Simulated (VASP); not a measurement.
# GdIn (P4/mmm) in VASP: single point with LDA

Aim: the single point of GdIn with LDA.

Program: VASP 6.6.1. These are calculated values, not measurements. Logs are shortened: lines on timing, memory, paths and dates and some standing lists are left out, and cuts for length are marked.

**1. The cell of the first run**

Symmetry: P4/mmm, No. 123, tetragonal system. The conventional cell has a = 3.830 Å, b = 3.830 Å, c = 3.640 Å, α = 90.00°, β = 90.00°, γ = 90.00°. Gd (site symmetry 4/mmm) has 8 In at 3.26 Å and 6 Gd at 3.64 to 3.83 Å within 4.3 Å. In (site symmetry 4/mmm) has 8 Gd at 3.26 Å and 6 In at 3.64 to 3.83 Å within 4.3 Å.

**2. Single point, LDA, collinear spin, antiferromagnetic start**

The input, INCAR:

```
SYSTEM = GdIn
PREC = Accurate
ENCUT = 520
EDIFF = 1E-7
ISMEAR = -1
SIGMA = 0.1
LREAL = .False.
LASPH = .True.
NELM = 150
ALGO = Normal
ISIF = 2
LWAVE = .False.
LCHARG = .False.
ISPIN = 2
MAGMOM = 7 -7 0 0
LORBIT = 11
LMAXMIX = 6
GGA = CA
NBANDS = 43
KPAR = 4
```

The input, KPOINTS:

```
Automatic mesh
0
Gamma
  10 10 10
  0 0 0
```

The input, POSCAR:

```
GdIn
1.0
    3.8300000000      0.0000000000      3.6400000000
    0.0000000000     -3.8300000000     -3.6400000000
    0.0000000000      3.8300000000     -3.6400000000
Gd In
2 2
Direct
    0.0000000000      0.5000000000      0.5000000000
    0.0000000000      0.0000000000      0.0000000000
    0.5000000000      0.2500000000      0.7500000000
    0.5000000000      0.7500000000      0.2500000000
```

Potentials or basis: VASP PAW PBE potentials, release 64 (Gd, In_d).

Command:

```console
> cat potpaw_PBE.64/Gd/POTCAR potpaw_PBE.64/In_d/POTCAR > POTCAR
> mpirun -np 4 vasp_std > vasp.out
```

OUTCAR:

```text
SYSTEM = GdIn
   PREC = Accurate
   ENCUT = 520
   EDIFF = 1E-7
   ISMEAR = -1
   LREAL = .False.
   LASPH = .True.
   NELM = 150
   ISIF = 2
   ISPIN = 2
   LORBIT = 11
   GGA = CA

 ion  position               nearest neighbor table
   1  0.000  0.500  0.500-   3 3.26   4 3.26   3 3.26   4 3.26   3 3.26   4 3.26   3 3.26   4 3.26

   2  0.000  0.000  0.000-   4 3.26   3 3.26   3 3.26   4 3.26   3 3.26   4 3.26   4 3.26   3 3.26

   3  0.500  0.250  0.750-   2 3.26   1 3.26   1 3.26   2 3.26   1 3.26   2 3.26   2 3.26   1 3.26
                             4 3.64   4 3.64   4 3.83   4 3.83   4 3.83   4 3.83
   4  0.500  0.750  0.250-   1 3.26   2 3.26   1 3.26   2 3.26   1 3.26   2 3.26   1 3.26   2 3.26
                             3 3.64   3 3.64   3 3.83   3 3.83   3 3.83   3 3.83

  LATTYP: Found a body centered tetragonal cell.
 ALAT       =     5.4164379439
 C/A-ratio  =     1.3440567538

  Lattice vectors:

 A1 = (   0.0000000000,   3.8300000000,   3.6400000000)
 A2 = (   0.0000000000,  -3.8300000000,   3.6400000000)
 A3 = (   3.8300000000,   0.0000000000,  -3.6400000000)

Analysis of symmetry for initial positions (statically):
=====================================================================
 Subroutine PRICEL returns following result:

  LATTYP: Found a simple tetragonal cell.
 ALAT       =     3.8300000000
 C/A-ratio  =     0.9503916449

  Lattice vectors:

 A1 = (  -3.8300000000,   0.0000000000,   0.0000000000)
 A2 = (   0.0000000000,   3.8300000000,   0.0000000000)
 A3 = (   0.0000000000,   0.0000000000,  -3.6400000000)

   2 primitive cells build up your supercell.

 Routine SETGRP: Setting up the symmetry group for a
 body centered tetragonal supercell.

 Subroutine GETGRP returns: Found 16 space group operations
 (whereof 16 operations were pure point group operations)
 out of a pool of 16 trial point group operations.

The static configuration has the point symmetry D_4h.

Analysis of symmetry for dynamics (positions and initial velocities):
=====================================================================
 Subroutine PRICEL returns following result:

  LATTYP: Found a simple tetragonal cell.
 ALAT       =     3.8300000000
 C/A-ratio  =     0.9503916449

  Lattice vectors:

 A1 = (  -3.8300000000,   0.0000000000,   0.0000000000)
 A2 = (   0.0000000000,   3.8300000000,   0.0000000000)
 A3 = (   0.0000000000,   0.0000000000,  -3.6400000000)

   2 primitive cells build up your supercell.

 Routine SETGRP: Setting up the symmetry group for a
 body centered tetragonal supercell.

 Subroutine GETGRP returns: Found 16 space group operations
 (whereof 16 operations were pure point group operations)
 out of a pool of 16 trial point group operations.

The dynamic configuration has the point symmetry D_4h.

Analysis of structural, dynamic, and magnetic symmetry:
=====================================================================
 Subroutine PRICEL returns following result:

  LATTYP: Found a simple tetragonal cell.
 ALAT       =     3.8300000000
 C/A-ratio  =     0.9503916449

  Lattice vectors:

 A1 = (  -3.8300000000,   0.0000000000,   0.0000000000)
 A2 = (   0.0000000000,   3.8300000000,   0.0000000000)
 A3 = (   0.0000000000,   0.0000000000,  -3.6400000000)

   2 primitive cells build up your supercell.

 Routine SETGRP: Setting up the symmetry group for a
 body centered tetragonal supercell.

 Subroutine GETGRP returns: Found 16 space group operations
 (whereof 16 operations were pure point group operations)
 out of a pool of 16 trial point group operations.

The overall configuration has the point symmetry D_4h.

 Subroutine INISYM returns: Found 16 space group operations
 (whereof 16 operations are pure point group operations),
 and found     2 'primitive' translations

----------------------------------------------------------------------------------------

                                     Primitive cell

  volume of cell :      53.3948

  direct lattice vectors                    reciprocal lattice vectors
    -3.830000000  0.000000000  0.000000000    -0.261096606  0.000000000  0.000000000
     0.000000000  3.830000000  0.000000000     0.000000000  0.261096606  0.000000000
     0.000000000  0.000000000 -3.640000000     0.000000000  0.000000000 -0.274725275

  length of vectors
     3.830000000  3.830000000  3.640000000     0.261096606  0.261096606  0.274725275

  position of ions in fractional coordinates (direct lattice)
     0.000000000  0.000000000  0.000000000
     0.500000000  0.500000000  0.500000000

  ion indices of the primitive-cell ions
   primitive index   ion index
                 1           1
                 2           3

----------------------------------------------------------------------------------------

 KPOINTS: Automatic mesh

Automatic generation of k-mesh.
 Grid dimensions read from file:
 generate k-points for:   10   10   10

 Generating k-lattice:

  Cartesian coordinates                     Fractional coordinates (reciprocal lattice)
     0.026109661  0.000000000  0.000000000     0.100000000  0.000000000  0.000000000
     0.013054830 -0.013054830 -0.013736264     0.000000000  0.100000000  0.000000000
     0.013054830  0.013054830 -0.013736264     0.000000000  0.000000000  0.100000000

  Length of vectors
     0.026109661  0.023011782  0.023011782

  Shift w.r.t. Gamma in fractional coordinates (k-lattice)
     0.000000000  0.000000000  0.000000000

 Subroutine IBZKPT returns following result:
 ===========================================

 Found    102 irreducible k-points:

 Following reciprocal coordinates:
            Coordinates               Weight
  0.000000  0.000000  0.000000      1.000000
  0.100000  0.000000  0.000000      4.000000
  0.200000  0.000000  0.000000      4.000000
  0.300000  0.000000  0.000000      4.000000
  0.400000  0.000000  0.000000      4.000000
  0.500000  0.000000  0.000000      2.000000
[... 16 lines left out ...]
 -0.000000  0.400000  0.000000      8.000000
  0.100000  0.400000  0.000000     16.000000
 [... further k-points ...]
   k-points           NKPTS =    102   k-points in BZ     NKDIM =    102   number of bands    NBANDS=     43
   number of dos      NEDOS =    301   number of ions     NIONS =      4
   total plane-waves  NPLWV =  64000
   dimension x,y,z NGX =    40 NGY =   40 NGZ =   40
   dimension x,y,z NGXF=    80 NGYF=   80 NGZF=   80
   ions per type =               2   2
   NGX,Y,Z   is equivalent  to a cutoff of  12.59, 12.59, 12.59 a.u.
   NGXF,Y,Z  is equivalent  to a cutoff of  25.17, 25.17, 25.17 a.u.
 SYSTEM =  GdIn
   PREC   = accura    normal or accurate (medium, high low for compatibility)
   ISTART =      0    job   : 0-new  1-cont  2-samecut
   ICHARG =      2    charge: 1-file 2-atom 10-const
   ISPIN  =      2    spin polarized calculation?
   LNONCOLLINEAR =      F non collinear calculations
   LSORBIT =      F    spin-orbit coupling
   LASPH  =      T    aspherical Exc in radial PAW
   ENCUT  =  520.0 eV  38.22 Ry    6.18 a.u.   9.82  9.82  9.82*2*pi/ulx,y,z
   NELM   =    150;   NELMIN=  2; NELMDL= -5     # of ELM steps
   EDIFF  = 0.1E-06   stopping-criterion for ELM
   LREAL  =      F    real-space projection
   EDIFFG = 0.1E-05   stopping-criterion for IOM
   NSW    =      0    number of steps for IOM
   IBRION =     -1    ionic relax: 0-MD 1-quasi-New 2-CG
   NFREE  =      0    steps in history (QN), initial steepest desc. (CG)
   ISIF   =      2    stress and relaxation
   ISYM   =      2    0-nonsym 1-usesym 2-fastsym
   POTIM  = 0.5000    time-step for ionic-motion
   TEBEG  =    0.0;   TEEND  =   0.0 temperature during run
   PSTRESS=    0.0 pullay stress
   NELECT =      62.0000    total number of electrons
   NUPDOWN=      -1.0000    fix difference up-down
   EMIN   =  10.00;   EMAX   =-10.00  energy-range for DOS
   EFERMI =   0.00;   METHOD = LEGACY
   ISMEAR =    -1;   SIGMA  =   0.10  broadening in eV -4-tet -1-fermi 0-gaus
   EFERMI_NEDOS =   21; number of points for ismear=-14 and -15
   IALGO  =     38    algorithm
   IMIX   =      4    mixing-type and parameters
     AMIX     =   0.40;   BMIX     =  1.00
     AMIX_MAG =   1.60;   BMIX_MAG =  1.00
  volume/ion in A,a.u.               =      26.70       180.16
  Fermi-wavevector in a.u.,A,eV,Ry     =   1.365722  2.580841 25.377553  1.865198
  Thomas-Fermi vector in A             =   2.491926
   LORBIT       =     11    0 simple, 1 ext, 2 COOP (PROOUT), +10 PAW based schemes
   GGA     = CA    functional components
   LHFCALC =     F    Hartree Fock is set to
   AEXX    =    0.0000 exact exchange contribution
   IVDW    =     0    specifies the selected vdW correction
   LEPSILON=     F    determine dielectric tensor
   LRPA    =     F    only Hartree local field effects (RPA)
 spin polarized calculation
  energy-cutoff  :      520.00
  volume of cell :      106.79
 maximum number of plane-waves:      2900
   NGX = 19   NGY = 19   NGZ = 19

 number of electron      61.9999996 magnetization      -0.0000000

 number of electron      61.9999996 magnetization       0.0000000

 Free energy of the ion-electron system (eV)
  ---------------------------------------------------
  ext. energy  EPLUGINS =         0.00000000
  ---------------------------------------------------
  free energy    TOTEN  =       -32.10765908 eV

  energy without entropy =      -31.92969842  energy(sigma->0) =      -32.01867875

 E-fermi :   5.4480     XC(G=0): -10.8619

 val. band max:        5.4449606566   @ k =   0.1000   0.1000   0.1000
 cond. band min:       5.4611476327   @ k =   0.2000   0.2000   0.2000
 fundamental gap:      0.0161869762
 Fermi energy:         5.4479628812

 spin component 1

 k-point     1 :       0.0000    0.0000    0.0000
  band No.  band energies     occupation
      1     -39.2383      1.00000
      2     -36.4150      1.00000
      3     -16.8975      1.00000
      4     -16.8833      1.00000
      5     -16.8833      1.00000
      6     -14.8209      1.00000
[... 35 lines left out ...]
     42       9.3003      0.00000
     43       9.5548      0.00000

 k-point     2 :       0.1000    0.0000    0.0000
  band No.  band energies     occupation
      1     -39.2382      1.00000
      2     -36.4150      1.00000
      3     -16.8980      1.00000
      4     -16.8836      1.00000
      5     -16.8830      1.00000
      6     -14.8256      1.00000
[... 1004 lines left out ...]
 k-point    24 :       0.1000    0.4000    0.0000
  band No.  band energies     occupation
      1     -39.2379      1.00000
      2     -36.4149      1.00000
      3     -16.8948      1.00000
      4     -16.8851      1.00000
      5     -16.8829      1.00000
      6     -14.8446      1.00000
[... 35 lines left out ...]
     42       7.1235      0.00000
     43       7.8949      0.00000

 [... further k-points ...]

 spin component 2

 k-point     1 :       0.0000    0.0000    0.0000
  band No.  band energies     occupation
      1     -39.2383      1.00000
      2     -36.4150      1.00000
      3     -16.8975      1.00000
      4     -16.8833      1.00000
      5     -16.8833      1.00000
      6     -14.8209      1.00000
[... 35 lines left out ...]
     42       9.3017      0.00000
     43       9.5548      0.00000

 k-point     2 :       0.1000    0.0000    0.0000
  band No.  band energies     occupation
      1     -39.2382      1.00000
      2     -36.4150      1.00000
      3     -16.8980      1.00000
      4     -16.8836      1.00000
      5     -16.8830      1.00000
      6     -14.8256      1.00000
[... 1004 lines left out ...]
 k-point    24 :       0.1000    0.4000    0.0000
  band No.  band energies     occupation
      1     -39.2379      1.00000
      2     -36.4149      1.00000
      3     -16.8948      1.00000
      4     -16.8851      1.00000
      5     -16.8829      1.00000
      6     -14.8446      1.00000
[... 35 lines left out ...]
     42       7.1235      0.00000
     43       7.9125      0.00000

 [... further k-points ...]
[... 5 lines left out ...]
  --------------------------------------------------------------------------------------
  -------------------------------------------------------------------------------------
  Total       -2.0528421     -2.0528421     -1.4597977      0.0000000     -0.0000000     -0.0000000
  in kB      -30.7990413    -30.7990413    -21.9015237      0.0000000     -0.0000000     -0.0000000
  external PRESSURE =     -27.8332021 kB  Pullay stress =       0.0000000 kB

 VOLUME and BASIS-vectors are now :
 -----------------------------------------------------------------------------
  energy-cutoff  :      520.00
  volume of cell :      106.79
      direct lattice vectors                 reciprocal lattice vectors
     3.830000000  0.000000000  3.640000000     0.261096606  0.000000000  0.000000000
     0.000000000 -3.830000000 -3.640000000     0.130548303 -0.130548303 -0.137362637
     0.000000000  3.830000000 -3.640000000     0.130548303  0.130548303 -0.137362637

 POSITION                                       TOTAL-FORCE (eV/Angst)
 -----------------------------------------------------------------------------------
      0.00000      0.00000     -3.64000         0.000000     -0.000000      0.000000
      0.00000      0.00000      0.00000        -0.000000     -0.000000      0.000000
      1.91500      1.91500     -1.82000         0.000000      0.000000     -0.000000
      1.91500     -1.91500     -1.82000         0.000000     -0.000000     -0.000000
 -----------------------------------------------------------------------------------
    total drift:                               -0.000000     -0.000000      0.000000

  FREE ENERGIE OF THE ION-ELECTRON SYSTEM (eV)
  ---------------------------------------------------
  free  energy   TOTEN  =       -32.1076590777 eV

  energy  without entropy=      -31.9296984195  energy(sigma->0) =      -32.01867875

 total charge

# of ion       s       p       d       f       tot
--------------------------------------------------
    1        2.035   5.562   0.532   7.081  15.210
    2        2.035   5.562   0.532   7.081  15.210
    3        0.940   0.747   9.833   0.000  11.521
    4        0.940   0.747   9.833   0.000  11.521
--------------------------------------------------
tot          5.950  12.618  20.731  14.163  53.462

 magnetization (x)

# of ion       s       p       d       f       tot
--------------------------------------------------
    1        0.005  -0.056   0.093   6.695   6.737
    2       -0.005   0.056  -0.093  -6.695  -6.737
    3        0.000   0.000   0.000   0.000   0.000
    4        0.000   0.000   0.000   0.000   0.000
--------------------------------------------------
tot          0.000   0.000   0.000   0.000   0.000
```

It took 36 min on 4 MPI ranks of Intel Xeon Platinum 8175M at 2.50GHz (Skylake/Cascade Lake), shared host; peak memory 0.76 GiB.

What came out:

```
Free energy                                           : -32.1077 eV
Pressure                                              : -2.8 GPa
Band gap on the k mesh                                : zero (filled and empty bands overlap)
Net moment                                            : 0.00 μB per cell
Site moments                                          : Gd +6.74, -6.74; In +0.00 μB
Valence electrons inside the program's atomic spheres : Gd 15.21; In 11.52
```

Caveat: the antiferromagnetic order is the one typed at the start, and another may lie lower; the PAW data sets were made with another functional, which shifts forces and pressure a little; spin-orbit coupling is left out, which moves the levels of the heavy elements; semilocal functionals describe open f shells poorly, which spoils levels, moments and volumes.
